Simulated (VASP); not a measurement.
# LiPb (P4/mmm) in VASP: notebook, part 2 of 2

VASP 6.6.1. Earlier steps stand in the parts before.

**3. Single point, PBEsol (strain +0.025 along x and y, -0.050 along z)**

INCAR

```
SYSTEM = LiPb
PREC     = Accurate       ! precision mode
ENCUT    = 520            ! plane-wave cutoff, eV
EDIFF    = 1E-6           ! SCF threshold, eV
ISMEAR   = 0              ! smearing method
SIGMA    = 0.15           ! smearing width, eV
LREAL    = .FALSE.        ! projectors in reciprocal space
LASPH    = .TRUE.         ! aspherical terms in the spheres
NELM     = 60             ! most SCF steps
ALGO     = Fast           ! electronic algorithm
ISIF     = 2              ! what is computed and relaxed
LWAVE    = .FALSE.        ! write WAVECAR
LCHARG   = .TRUE.         ! write CHGCAR
GGA      = PS             ! functional
LELF     = .TRUE.         ! ELF
LVHAR    = .TRUE.       
NBANDS   = 16             ! bands
```

KPOINTS

```
regular mesh
0
G
  14 14 14
  0 0 0
```

POSCAR

```
LiPb
1.0
    3.6100500000      0.0000000000      0.0000000000
    0.0000000000      3.6100500000      0.0000000000
    0.0000000000      0.0000000000      3.3459000000
Li Pb
1 1
Direct
    0.5000000000      0.5000000000      0.5000000000
    0.0000000000      0.0000000000      0.0000000000
```

Potentials or basis: VASP PAW PBE potentials, release 64 (Li_sv, Pb_d).

Run with:

```console
> cat potpaw_PBE.64/Li_sv/POTCAR potpaw_PBE.64/Pb_d/POTCAR > POTCAR
> mpirun -np 1 vasp_std > vasp.out
```

OUTCAR:

```text
SYSTEM = LiPb
   PREC = Accurate
   ENCUT = 520
   EDIFF = 1E-6
   ISMEAR = 0
   LREAL = .FALSE.
   LASPH = .TRUE.
   NELM = 60
   ISIF = 2
   GGA = PS

 ion  position               nearest neighbor table
   1  0.500  0.500  0.500-   2 3.05   2 3.05   2 3.05   2 3.05   2 3.05   2 3.05   2 3.05   2 3.05

   2  0.000  0.000  0.000-   1 3.05   1 3.05   1 3.05   1 3.05   1 3.05   1 3.05   1 3.05   1 3.05

  LATTYP: Found a simple tetragonal cell.
 ALAT       =     3.6100500000
 C/A-ratio  =     0.9268292683

  Lattice vectors:

 A1 = (   3.6100500000,   0.0000000000,   0.0000000000)
 A2 = (   0.0000000000,   3.6100500000,   0.0000000000)
 A3 = (   0.0000000000,   0.0000000000,   3.3459000000)

Analysis of symmetry for initial positions (statically):
=====================================================================
 Subroutine PRICEL returns:
 Original cell was already a primitive cell.

 Routine SETGRP: Setting up the symmetry group for a
 simple tetragonal supercell.

 Subroutine GETGRP returns: Found 16 space group operations
 (whereof 16 operations were pure point group operations)
 out of a pool of 16 trial point group operations.

The static configuration has the point symmetry D_4h.

Analysis of symmetry for dynamics (positions and initial velocities):
=====================================================================
 Subroutine PRICEL returns:
 Original cell was already a primitive cell.

 Routine SETGRP: Setting up the symmetry group for a
 simple tetragonal supercell.

 Subroutine GETGRP returns: Found 16 space group operations
 (whereof 16 operations were pure point group operations)
 out of a pool of 16 trial point group operations.

The dynamic configuration has the point symmetry D_4h.

 Subroutine INISYM returns: Found 16 space group operations
 (whereof 16 operations are pure point group operations),
 and found     1 'primitive' translations

----------------------------------------------------------------------------------------

                                     Primitive cell

  volume of cell :      43.6053

  direct lattice vectors                    reciprocal lattice vectors
     3.610050000  0.000000000  0.000000000     0.277004474  0.000000000  0.000000000
     0.000000000  3.610050000  0.000000000     0.000000000  0.277004474  0.000000000
     0.000000000  0.000000000  3.345900000     0.000000000  0.000000000  0.298873248

  length of vectors
     3.610050000  3.610050000  3.345900000     0.277004474  0.277004474  0.298873248

  position of ions in fractional coordinates (direct lattice)
     0.500000000  0.500000000  0.500000000
     0.000000000  0.000000000  0.000000000

  ion indices of the primitive-cell ions
   primitive index   ion index
                 1           1
                 2           2

----------------------------------------------------------------------------------------

 KPOINTS: regular mesh

Automatic generation of k-mesh.
 Grid dimensions read from file:
 generate k-points for:   14   14   14

 Generating k-lattice:

  Cartesian coordinates                     Fractional coordinates (reciprocal lattice)
     0.019786034  0.000000000  0.000000000     0.071428571  0.000000000  0.000000000
     0.000000000  0.019786034  0.000000000     0.000000000  0.071428571  0.000000000
     0.000000000  0.000000000  0.021348089     0.000000000  0.000000000  0.071428571

  Length of vectors
     0.019786034  0.019786034  0.021348089

  Shift w.r.t. Gamma in fractional coordinates (k-lattice)
     0.000000000  0.000000000  0.000000000

 Subroutine IBZKPT returns following result:
 ===========================================

 Found    288 irreducible k-points:

 Following reciprocal coordinates:
            Coordinates               Weight
  0.000000  0.000000  0.000000      1.000000
  0.071429  0.000000  0.000000      4.000000
  0.142857  0.000000  0.000000      4.000000
  0.214286  0.000000  0.000000      4.000000
  0.285714  0.000000  0.000000      4.000000
  0.357143  0.000000  0.000000      4.000000
[... 16 lines left out ...]
  0.285714  0.214286  0.000000      8.000000
  0.357143  0.214286  0.000000      8.000000
 [... further k-points ...]
   k-points           NKPTS =    288   k-points in BZ     NKDIM =    288   number of bands    NBANDS=     16
   number of dos      NEDOS =    301   number of ions     NIONS =      2
   total plane-waves  NPLWV =  21952
   dimension x,y,z NGX =    28 NGY =   28 NGZ =   28
   dimension x,y,z NGXF=    56 NGYF=   56 NGZF=   56
   ions per type =               1   1
   NGX,Y,Z   is equivalent  to a cutoff of  12.89, 12.89, 13.91 a.u.
   NGXF,Y,Z  is equivalent  to a cutoff of  25.79, 25.79, 27.82 a.u.
 SYSTEM =  LiPb
   PREC   = accura    normal or accurate (medium, high low for compatibility)
   ISTART =      0    job   : 0-new  1-cont  2-samecut
   ICHARG =      2    charge: 1-file 2-atom 10-const
   ISPIN  =      1    spin polarized calculation?
   LNONCOLLINEAR =      F non collinear calculations
   LSORBIT =      F    spin-orbit coupling
   LASPH  =      T    aspherical Exc in radial PAW
   ENCUT  =  520.0 eV  38.22 Ry    6.18 a.u.   6.71  6.71  6.22*2*pi/ulx,y,z
   NELM   =     60;   NELMIN=  2; NELMDL= -5     # of ELM steps
   EDIFF  = 0.1E-05   stopping-criterion for ELM
   LREAL  =      F    real-space projection
   EDIFFG = 0.1E-04   stopping-criterion for IOM
   NSW    =      0    number of steps for IOM
   IBRION =     -1    ionic relax: 0-MD 1-quasi-New 2-CG
   NFREE  =      0    steps in history (QN), initial steepest desc. (CG)
   ISIF   =      2    stress and relaxation
   ISYM   =      2    0-nonsym 1-usesym 2-fastsym
   POTIM  = 0.5000    time-step for ionic-motion
   TEBEG  =    0.0;   TEEND  =   0.0 temperature during run
   PSTRESS=    0.0 pullay stress
   NELECT =      17.0000    total number of electrons
   NUPDOWN=      -1.0000    fix difference up-down
   EMIN   =  10.00;   EMAX   =-10.00  energy-range for DOS
   EFERMI =   0.00;   METHOD = LEGACY
   ISMEAR =     0;   SIGMA  =   0.15  broadening in eV -4-tet -1-fermi 0-gaus
   EFERMI_NEDOS =   21; number of points for ismear=-14 and -15
   IALGO  =     68    algorithm
   IMIX   =      4    mixing-type and parameters
     AMIX     =   0.40;   BMIX     =  1.00
     AMIX_MAG =   1.60;   BMIX_MAG =  1.00
  volume/ion in A,a.u.               =      21.80       147.13
  Fermi-wavevector in a.u.,A,eV,Ry     =   1.195945  2.260009 19.460213  1.430285
  Thomas-Fermi vector in A             =   2.331898
   LORBIT       =      0    0 simple, 1 ext, 2 COOP (PROOUT), +10 PAW based schemes
   GGA     = PS    functional components
   LHFCALC =     F    Hartree Fock is set to
   AEXX    =    0.0000 exact exchange contribution
   IVDW    =     0    specifies the selected vdW correction
   LEPSILON=     F    determine dielectric tensor
   LRPA    =     F    only Hartree local field effects (RPA)
 non-spin polarized calculation
 RMM-DIIS sequential band-by-band and
 Gauss-broadening in eV      SIGMA  =   0.15
  energy-cutoff  :      520.00
  volume of cell :       43.61
 maximum number of plane-waves:      1194
 NGX is ok and might be reduce to    28
   NGX = 13   NGY = 13   NGZ = 13

 number of electron      16.9999999 magnetization

 Free energy of the ion-electron system (eV)
  ---------------------------------------------------
  ext. energy  EPLUGINS =         0.00000000
  ---------------------------------------------------
  free energy    TOTEN  =        -6.54225717 eV

  energy without entropy =       -6.53419677  energy(sigma->0) =       -6.53822697

 E-fermi :   5.5618     XC(G=0):  -9.6329

 val. band max:        5.5574291471   @ k =   0.1429   0.0000   0.2143
 cond. band min:       5.5625840067   @ k =   0.2143   0.1429   0.2857
 fundamental gap:      0.0051548596
 Fermi energy:         5.5618327845

 k-point     1 :       0.0000    0.0000    0.0000
  band No.  band energies     occupation
      1     -40.4283      2.00000
      2     -11.3383      2.00000
      3     -11.2357      2.00000
      4     -11.0351      2.00000
      5     -10.9999      2.00000
      6     -10.9999      2.00000
[... 8 lines left out ...]
     15      17.9996      0.00000
     16      18.9750      0.00000
[... 419 lines left out ...]
 k-point    24 :       0.3571    0.2143    0.0000
  band No.  band energies     occupation
      1     -40.4270      2.00000
      2     -11.2857      2.00000
      3     -11.1214      2.00000
      4     -11.0507      2.00000
      5     -11.0455      2.00000
      6     -11.0181      2.00000
[... 8 lines left out ...]
     15      16.4857      0.00000
     16      18.7518      0.00000

 [... further k-points ...]
[... 5 lines left out ...]
  --------------------------------------------------------------------------------------
  -------------------------------------------------------------------------------------
  Total       -0.2990522     -0.2990522      0.4765192      0.0000000      0.0000000     -0.0000000
  in kB      -10.9879876    -10.9879876     17.5086065      0.0000000      0.0000000     -0.0000000
  external PRESSURE =      -1.4891229 kB  Pullay stress =       0.0000000 kB

 VOLUME and BASIS-vectors are now :
 -----------------------------------------------------------------------------
  energy-cutoff  :      520.00
  volume of cell :       43.61
      direct lattice vectors                 reciprocal lattice vectors
     3.610050000  0.000000000  0.000000000     0.277004474  0.000000000  0.000000000
     0.000000000  3.610050000  0.000000000     0.000000000  0.277004474  0.000000000
     0.000000000  0.000000000  3.345900000     0.000000000  0.000000000  0.298873248

 POSITION                                       TOTAL-FORCE (eV/Angst)
 -----------------------------------------------------------------------------------
      1.80503      1.80503      1.67295         0.000000      0.000000      0.000000
      0.00000      0.00000      0.00000         0.000000      0.000000      0.000000
 -----------------------------------------------------------------------------------
    total drift:                                0.000000      0.000000      0.000000

  FREE ENERGIE OF THE ION-ELECTRON SYSTEM (eV)
  ---------------------------------------------------
  free  energy   TOTEN  =        -6.5422571654 eV

  energy  without entropy=       -6.5341967651  energy(sigma->0) =       -6.53822697
```

It took 6.2 min on 1 thread of Oxide Virtual Turin-like, shared host; peak memory 0.27 GiB.

Results:

```
Free energy            : -6.5423 eV
Band gap on the k mesh : zero (an odd number of electrons rules out a gap without spin polarisation)
```

Caveat: the cell differs from its parent crystal (strain +0.025 along x and y, -0.050 along z); the cutoff is under 1.25 times the usual one of these potentials, so pressure, stress and relaxed cells hold a basis-set (Pulay) error; the PAW data sets were made with another functional, which shifts forces and pressure a little; spin-orbit coupling is left out, which moves the levels of the heavy elements.

**4. Single point, PBEsol (strain +0.050 along x and y, -0.050 along z)**

INCAR

```
SYSTEM = LiPb
PREC = Accurate
ENCUT = 520
EDIFF = 1E-7
ISMEAR = 0
SIGMA = 0.15
LREAL = .False.
LASPH = .True.
NELM = 100
ALGO = Fast
ISIF = 2
LWAVE = .False.
LCHARG = .False.
GGA = PS
NBANDS = 16
```

KPOINTS

```
regular mesh
0
Gamma
  14 14 14
  0 0 0
```

POSCAR

```
LiPb
1.0
    3.6981000000      0.0000000000      0.0000000000
    0.0000000000      3.6981000000      0.0000000000
    0.0000000000      0.0000000000      3.3459000000
Li Pb
1 1
Direct
    0.5000000000      0.5000000000      0.5000000000
    0.0000000000      0.0000000000      0.0000000000
```

Run with:

```console
> cat potpaw_PBE.64/Li_sv/POTCAR potpaw_PBE.64/Pb_d/POTCAR > POTCAR
> mpirun -np 1 vasp_std > vasp.out
```

It took 3 min on 1 thread of Oxide Virtual Turin-like, shared host; peak memory 0.27 GiB.

The run converged. Its results:

```
Free energy            : -6.5199 eV
Band gap on the k mesh : zero (an odd number of electrons rules out a gap without spin polarisation)
```

Levels at points of the mesh, in eV from the Fermi level:
```
           k point  band 6  band 7  band 8  band 9  band 10  band 11  band 12  band 13
(0.00, 0.00, 0.00)  -16.54  -10.38    1.54    1.54     3.81     4.60     5.75     7.71
(0.50, 0.00, 0.00)  -16.53   -9.19   -3.87    3.50     5.65     5.82     6.43     7.89
(0.50, 0.50, 0.00)  -16.48   -7.86   -2.86   -2.86     1.93     7.34     9.40    10.08
(0.00, 0.00, 0.50)  -16.50   -8.35   -3.81    4.24     4.24     5.18     6.94     6.94
(0.50, 0.00, 0.50)  -16.41   -7.00   -2.80   -2.25     2.44     5.77     7.91     8.10
(0.50, 0.50, 0.50)  -16.39   -5.80   -1.09   -0.25    -0.25     2.42     2.63     2.63
```

Caveat: the cell differs from its parent crystal (strain +0.050 along x and y, -0.050 along z); the cutoff is under 1.25 times the usual one of these potentials, so pressure, stress and relaxed cells hold a basis-set (Pulay) error; the PAW data sets were made with another functional, which shifts forces and pressure a little; spin-orbit coupling is left out, which moves the levels of the heavy elements.

**5. The runs side by side**

```tsv
cell	further INCAR settings	gap on the mesh (eV)
a = 3.434, b = 3.434, c = 3.698 Å, 2 atoms	ALGO = Fast; EDIFF = 1e-06; NBANDS = 16	none
a = 3.610, b = 3.610, c = 3.346 Å, 2 atoms	ALGO = Fast; EDIFF = 1e-06; NBANDS = 16	none
a = 3.698, b = 3.698, c = 3.346 Å, 2 atoms	ALGO = Fast; EDIFF = 1e-07; NBANDS = 16	none
```

Alike in all rows: task single point; level PBEsol; potentials or basis VASP PAW PBE potentials, release 64 (Li_sv, Pb_d); no spin polarisation; k mesh 14 × 14 × 14; cutoff (eV) 520; smearing gaussian 0.15 eV.

Caveats: the cutoff is under 1.25 times the usual one of these potentials, so pressure, stress and relaxed cells hold a basis-set (Pulay) error; the PAW data sets were made with another functional, which shifts forces and pressure a little; spin-orbit coupling is left out, which moves the levels of the heavy elements.

Total energies depend on the potentials used, so only differences within one code and one set of settings carry meaning.
